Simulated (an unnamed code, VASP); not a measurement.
# Cross-check of SnS2 between VASP and the unnamed code

Wanted: the spread between two codes on one cell, functional and k mesh. The cell is taken from a series of runs on this material, whose earlier steps may have relaxed, scaled, displaced or heated it; both programs get it as it stands.

Main program and level: unnamed code; plane waves, with VASP 6.6.1 beside it; PBEsol.

## Step 1: The starting structure

The structure is hexagonal, space group P6_3mc (No. 186). Conventional cell: a = 3.651 Å, b = 3.651 Å, c = 12.166 Å, α = 90.00°, β = 90.00°, γ = 120.00°. Nearest to Sn lie 6 S at 2.57 Å. S has 3 Sn at 2.57 Å nearest. S has 3 Sn at 2.57 Å nearest. Farther neighbours and most contacts between anions are not listed.

Structure file:

```cif
data_structure
_symmetry_space_group_name_H-M 'P 1'
_symmetry_Int_Tables_number 1
_cell_length_a 3.6511
_cell_length_b 3.6511
_cell_length_c 12.1658
_cell_angle_alpha 90.000
_cell_angle_beta 90.000
_cell_angle_gamma 120.000
_cell_volume 140.45
loop_
_atom_site_label
_atom_site_type_symbol
_atom_site_fract_x
_atom_site_fract_y
_atom_site_fract_z
_atom_site_occupancy
Sn1 Sn 0.33333 0.66667 0.62502 1
Sn2 Sn 0.66667 0.33333 0.12502 1
S3 S 0.66667 0.33333 0.74613 1
S4 S 0.33333 0.66667 0.24613 1
S5 S 0.00000 0.00000 0.00386 1
S6 S 0.00000 0.00000 0.50386 1
```

## Step 2: unnamed code: zone-centre phonons, PBEsol

The unnamed code runs on its PAW soft_1 files.

Second derivatives magnify differences that forces hide, and they need a tight electronic threshold.

The input, input.yaml:

```yaml
crystal:
  lattice:
    - [3.6511134247, 0.0, 0.0]
    - [-1.8255567123, 3.1619569779, 0.0]
    - [0.0, 0.0, 12.1658265279]
  atoms:
    - { symbol: Sn, position: [0.3333333333, 0.6666666667, 0.6250193575] }
    - { symbol: Sn, position: [0.6666666667, 0.3333333333, 0.1250193575] }
    - { symbol: S, position: [0.6666666667, 0.3333333333, 0.7461263578] }
    - { symbol: S, position: [0.3333333333, 0.6666666667, 0.2461263578] }
    - { symbol: S, position: [0.0, 0.0, 0.0038562848] }
    - { symbol: S, position: [0.0, 0.0, 0.5038562848] }
kpoints:
  mp_grid: { grid: [9, 9, 2] }
hamiltonian:
  xc: pbesol
  pseudopotentials: { kind: paw, paw: { folder: soft_1 }, xc_functional: pbe }
scf:
  occupations: { method: fixed }
output:
  eigenvalues: true
phonons:
  method: fd
  supercell: [1, 1, 1]
  amplitude: 0.01
```

Started as:

```console
$ dft run input.yaml --threads 8 --pin off --max-ram 15360MiB --backend cpu --events-out ev --progress --plain --runs-dir out
```

Numbers of over 12 decimals in the logs are rounded to 6 here.

What it wrote:

```text
Engine: dft, x86_64-unknown-linux-gnu
Pseudopotentials: kind: paw
Pseudopotential: Sn, paw, valence charge 14, recommended cutoff 420 eV (normal), soft_1/Sn.paw
Pseudopotential: S, paw, valence charge 6, recommended cutoff 420 eV (normal), soft_1/S.paw
Functional definition: PBEsol
  exchange = pbesol_x
  correlation = pbesol_c
Crystal: 6 atoms, lattice volume = 140.450 Å³
Basis set: ecut = 420 eV, 2693 PW (Γ), exchange–correlation on 50×50×180 points (8 copies of the dense FFT grid, shifted against one another)
Bands: 32, of which v1, the nominal top of the filled ones, is band 26 counted from 1 (25 counted from 0)
Symmetry: 12 space group operations
k-points: 24 of 162
Non-local potential: Sn, projectors of the file, l = 0: 2, l = 1: 2, l = 2: 2, l = 3: 1
Non-local potential: S, projectors of the file, l = 0: 2, l = 1: 2, l = 2: 1
PAW form: soft (Blöchl's): semilocal exchange-correlation on the pseudo side does not see the compensation charge
PAW frozen core: Sn, regenerated for the run's functional, and the local potential with it (the file was generated under x = pbe(κ = 0.804, μ = 0.219515), c = pbe(β = 0.066725))
PAW frozen core: S, regenerated for the run's functional, and the local potential with it (the file was generated under x = pbe(κ = 0.804, μ = 0.219515), c = pbe(β = 0.066725))
PAW one-centre angular grid: Sn, 590 points (default); XC on 64 Gauss nodes
PAW one-centre angular grid: S, 110 points (default); XC on 64 Gauss nodes
Initial density: superposition of atomic densities (chi_scale 0.1, normalization cell, long waves kept (reshape's long-wave potential 0.10 eV rms))
Initial wavefunctions: pseudopotential atomic-orbital guess
Functional: x = pbesol(κ = 0.804, μ = 0.123457), c = pbesol(β = 0.046)
SCF iter   1: F=—  HF=-15442.259728 eV  |F-HF|=—  |Δ(HF+E_count)|=         —  Δρ=3.05e-2  dr2=1.64e0  ethr=3.10e-3  ⟨swp⟩=5.0  Hψ=3144  notcnv=0  defer=96
preconditioner: auto → Resta (q_TF=auto, 2.312 Å⁻¹)  ε∞=3.1  [insulator: Δε(μ)=1.489 eV  Ē_g=15.614 eV  n_scr=38 (ndim 8)  ℏωp=22.6 eV  f_vac=0.017  ε∞_Penn≈3.1]
SCF iter   2: F=—  HF=-15441.860859 eV  |F-HF|=—  |Δ(HF+E_count)|=   3.99e-1  Δρ=1.58e-2  dr2=3.49e-1  ethr=3.10e-3  ⟨swp⟩=2.1  Hψ=1027  notcnv=0  defer=96
SCF iter   3: F=—  HF=-15441.803903 eV  |F-HF|=—  |Δ(HF+E_count)|=   5.70e-2  Δρ=3.33e-3  dr2=1.45e-2  ethr=6.70e-4  ⟨swp⟩=2.7  Hψ=1088  notcnv=0  defer=96
SCF iter   4: F=—  HF=-15441.805258 eV  |F-HF|=—  |Δ(HF+E_count)|=   1.36e-3  Δρ=1.27e-3  dr2=4.54e-3  ethr=2.79e-5  ⟨swp⟩=3.4  Hψ=1755  notcnv=0  defer=96
SCF iter   5: F=—  HF=-15441.803811 eV  |F-HF|=—  |Δ(HF+E_count)|=   1.45e-3  Δρ=4.00e-4  dr2=5.76e-4  ethr=8.73e-6  ⟨swp⟩=3.1  Hψ=1379  notcnv=0  defer=96
SCF iter   6: F=—  HF=-15441.803845 eV  |F-HF|=—  |Δ(HF+E_count)|=   3.38e-5  Δρ=2.56e-4  dr2=2.11e-4  ethr=1.11e-6  ⟨swp⟩=3.2  Hψ=1419  notcnv=0  defer=96
SCF iter   7: F=—  HF=-15441.803801 eV  |F-HF|=—  |Δ(HF+E_count)|=   4.35e-5  Δρ=8.93e-5  dr2=1.86e-5  ethr=4.06e-7  ⟨swp⟩=2.0  Hψ=966  notcnv=0  defer=87
SCF iter   8: F=—  HF=-15441.803798 eV  |F-HF|=—  |Δ(HF+E_count)|=   2.99e-6  Δρ=1.51e-5  dr2=5.47e-7  ethr=3.57e-8  ⟨swp⟩=2.0  Hψ=1010  notcnv=0  defer=61
SCF iter   9: F=—  HF=-15441.803797 eV  |F-HF|=—  |Δ(HF+E_count)|=   1.74e-6  Δρ=6.57e-6  dr2=1.41e-7  ethr=1.05e-9  ⟨swp⟩=2.1  Hψ=1148  notcnv=0  defer=53
SCF iter  10: F=—  HF=-15441.803797 eV  |F-HF|=—  |Δ(HF+E_count)|=   9.72e-9  Δρ=1.27e-6  dr2=2.95e-9  ethr=2.72e-10  ⟨swp⟩=2.0  Hψ=977  notcnv=0  defer=53
[...]
SCF 1 converged in 11 iterations: F = -15441.803797 eV  dr2 = 2.09e-10
  greatest PAW one-centre occupation: 0.994 electrons in one spin orbital (limit 2), on the Sn atom at site 0 (counted from 0), in its partial waves of l = 2
Symmetry: 2 space group operations
k-points: 50 of 162 (time reversal used)
Initial density: handed on by an earlier stage of this run
Initial wavefunctions: those handed on with the density
[...]
preconditioner: auto → Resta (q_TF=auto, 2.312 Å⁻¹)  ε∞=3.1  [insulator: Δε(μ)=1.348 eV  Ē_g=15.472 eV  n_scr=38 (ndim 8)  ℏωp=22.6 eV  f_vac=0.034  ε∞_Penn≈3.1]
[...]
SCF 3 converged in 5 iterations: F = -15441.803505 eV  dr2 = 3.62e-11
[...]
preconditioner: auto → Resta (q_TF=auto, 2.312 Å⁻¹)  ε∞=3.1  [insulator: Δε(μ)=1.343 eV  Ē_g=15.463 eV  n_scr=38 (ndim 8)  ℏωp=22.6 eV  f_vac=0.033  ε∞_Penn≈3.1]
[...]
SCF 4 converged in 8 iterations: F = -15441.803501 eV  dr2 = 3.79e-11
[...]
preconditioner: auto → Resta (q_TF=auto, 2.312 Å⁻¹)  ε∞=3.1  [insulator: Δε(μ)=1.350 eV  Ē_g=15.471 eV  n_scr=38 (ndim 8)  ℏωp=22.6 eV  f_vac=0.034  ε∞_Penn≈3.1]
[...]
SCF 5 converged in 5 iterations: F = -15441.803496 eV  dr2 = 3.36e-11
[...]
preconditioner: auto → Resta (q_TF=auto, 2.312 Å⁻¹)  ε∞=3.1  [insulator: Δε(μ)=1.347 eV  Ē_g=15.467 eV  n_scr=38 (ndim 8)  ℏωp=22.6 eV  f_vac=0.034  ε∞_Penn≈3.1]
[...]
SCF iter   6: F=—  HF=-15441.803277 eV  |F-HF|=—  |Δ(HF+E_count)|=   1.58e-8  Δρ=2.98e-6  dr2=1.65e-8  ethr=4.79e-10  ⟨swp⟩=2.3  Hψ=2276  notcnv=0  defer=97
SCF iter   7: F=—  HF=-15441.803277 eV  |F-HF|=—  |Δ(HF+E_count)|=   1.28e-8  Δρ=6.64e-7  dr2=1.14e-9  ethr=3.17e-11  ⟨swp⟩=2.1  Hψ=2361  notcnv=0  defer=97
SCF iter   8: F=-15441.803277 eV  HF=-15441.803277 eV  |F-HF|=1.46e-11  |Δ(HF+E_count)|=  5.95e-10  Δρ=1.96e-7  dr2=9.62e-11  ethr=1.00e-12  ⟨swp⟩=4.2  Hψ=7510  notcnv=0
SCF 6 converged in 8 iterations: F = -15441.803277 eV  dr2 = 9.62e-11
iter 1 solved again at ethr=2.70e-10 eV; its pass at ethr=3.10e-3 eV (dr2=1.40e-7 eV) is discarded
SCF iter   1: F=—  HF=-15441.803280 eV  |F-HF|=—  |Δ(HF+E_count)|=         —  Δρ=1.44e-5  dr2=1.15e-7  ethr=2.70e-10  ⟨swp⟩=4.0  Hψ=7889  notcnv=0  defer=97
preconditioner: auto → Resta (q_TF=auto, 2.312 Å⁻¹)  ε∞=3.1  [insulator: Δε(μ)=1.347 eV  Ē_g=15.466 eV  n_scr=38 (ndim 8)  ℏωp=22.6 eV  f_vac=0.034  ε∞_Penn≈3.1]
SCF iter   2: F=—  HF=-15441.803279 eV  |F-HF|=—  |Δ(HF+E_count)|=   6.26e-7  Δρ=7.03e-6  dr2=2.44e-8  ethr=2.22e-10  ⟨swp⟩=2.0  Hψ=1957  notcnv=0  defer=97
SCF iter   3: F=—  HF=-15441.803279 eV  |F-HF|=—  |Δ(HF+E_count)|=   1.99e-9  Δρ=1.08e-6  dr2=1.17e-9  ethr=4.70e-11  ⟨swp⟩=2.3  Hψ=2724  notcnv=0  defer=97
SCF iter   4: F=—  HF=-15441.803279 eV  |F-HF|=—  |Δ(HF+E_count)|=  3.82e-11  Δρ=2.67e-7  dr2=3.95e-10  ethr=2.26e-12  ⟨swp⟩=2.0  Hψ=2715  notcnv=0  defer=97
SCF iter   5: F=—  HF=-15441.803279 eV  |F-HF|=—  |Δ(HF+E_count)|=  1.64e-11  Δρ=1.23e-7  dr2=1.06e-10  ethr=1.00e-12  ⟨swp⟩=4.2  Hψ=6456  notcnv=0
SCF iter   6: F=-15441.803279 eV  HF=-15441.803279 eV  |F-HF|=5.46e-12  |Δ(HF+E_count)|=  9.09e-12  Δρ=4.69e-8  dr2=8.14e-12  ethr=1.00e-12  ⟨swp⟩=5.0  Hψ=5211  notcnv=0
SCF 7 converged in 6 iterations: F = -15441.803279 eV  dr2 = 8.14e-12
SCF converged after 11 iterations
Free energy (F): -15441.803797 eV
Harris-Foulkes:  -15441.803797 eV  (|F-HF|=2.91e-11)
Internal energy: -15441.803797 eV  (E = F + TS)
E sigma→0 (E₀):  -15441.803797 eV
Fermi energy:    5.920554 eV
--- Per-component energies (eV) ---
  E_band       = -261.569280
  E_kinetic    = 758.281564
  E_local      = -3717.837113  (includes V_loc(G=0)·N_el)
  E_nonlocal   = 433.572961
  E_hartree    = 1722.933773
  E_xc         = -599.259454
  E_vxc        = -488.650772  (∫ρ·V_xc dr)
  E_paw        = -10965.902443  (= ΣΔE_a)
  E_vpaw       = -692.803619  (= ΣTr[D̂ρ^β])
  E_aug_tail   = 0.000582  (compensation charges beyond the density's cutoff)
  E_ewald      = -3074.411144
  E_core_change = 0.817477  (= ΣΔE_core)
  E_smearing   = -0.000000  (= −TS)
  E_closure    = 0.000000  (closes the sum)
  Σ components = -15441.803797   (vs F -15441.803797, Δ=0.00e0)
--- Forces (eV/Å), atoms counted from 1 ---
  atom   1  Sn    -0.00000000    -0.00000000    -0.00015050
  atom   2  Sn     0.00000000     0.00000000    -0.00015050
  atom   3  S      0.00000000    -0.00000000     0.00015063
  atom   4  S      0.00000000     0.00000000     0.00015063
  atom   5  S     -0.00000000    -0.00000000     0.00000016
  atom   6  S      0.00000000     0.00000000     0.00000016
  max |Σ_I F_I| component: 5.57e-7 eV/Å
--- Band table (eV; the first three rows and the last of 24) ---
  k-point 0: bands = [... 22 lower, 5.7145, 5.8080, 5.8080, 5.8613, 7.8768, 8.9538, 9.5479, 9.6475, ... 2 higher]
  k-point 1: bands = [... 22 lower, 5.7657, 5.7657, 5.7657, 5.7657, 8.5159, 8.5159, 9.5962, 9.5962, ... 2 higher]
  k-point 2: bands = [... 22 lower, 5.2703, 5.7884, 5.8730, 5.9126, 8.5492, 9.0306, 10.2143, 10.2431, ... 2 higher]
  k-point 23: bands = [... 22 lower, 5.1712, 5.1712, 5.1736, 5.1736, 8.4884, 8.4884, 11.9349, 11.9349, ... 2 higher]
--- Phonons: 6 displaced members + reference (amplitude 0.01 Å, Σ member SCF iterations 40) ---
  symmetry images taken by strict's conditions (phonons.symmetry_images: auto; settled by no image being taken that strict refuses)
  ASR residual: 1.730e-3 → 0.000e0 eV/Å²; symmetrization residual: 8.125e-4 eV/Å²
  largest component of a force at the reference: 1.5e-4 eV/Å
  ASR residual per site (eV/Å²): 1.73e-3 1.73e-3 8.21e-4 8.21e-4 8.56e-4 8.56e-4
  Γ frequencies (cm⁻¹): 0.00 0.00 0.00 19.28 19.28 26.79 192.69 192.69 196.65 196.65 204.30 204.30 207.99 207.99 302.94 303.41 339.41 351.12
  density of states and harmonic sums: on the 19×19×5 q-mesh, interpolated from the force constants of a 1×1×1 supercell (no non-analytic term)
  largest difference from the sums on the solved wave vectors: F 1.55e-1 eV, S 4.13e-4 and C_V 2.58e-4 eV/K
  zero-point energy: 0.210885 eV/cell   skipped modes (ω ≤ 0): 3   left out of the sums: 9.23e-5 of the cell's modes: C_V's classical limit lies that fraction below 3 k_B per atom; for a crystal, a wire or a layer, F and S can be off by more, and a phonons.interpolated_qmesh denser along its periods is the remedy for the sampling
```

Run time: 20 s. Hardware: 8 threads of Intel Xeon at 2.70GHz, shared host; peak memory 0.65 GiB.

The column dr2 measures how far the density is from self-consistency, as an energy; F and HF (Harris–Foulkes) agree once it is small.

(Part 1 of 3 ends here.)

[Lines on the potential files, build, host, timing and source positions are cut from VASP's logs without a mark.]

[Logs are printed without paths, hosts, clocks, repeated set-up lines and the standing remarks that a program may print on its own settings, such as how far it seeks lower states.]

[Hosts, paths, dates, database ids (printed as entryN), source tags and the programs' standing remarks are cut or masked in the printed files.]

[VASP runs that did not converge can be left out without a line of their own.]
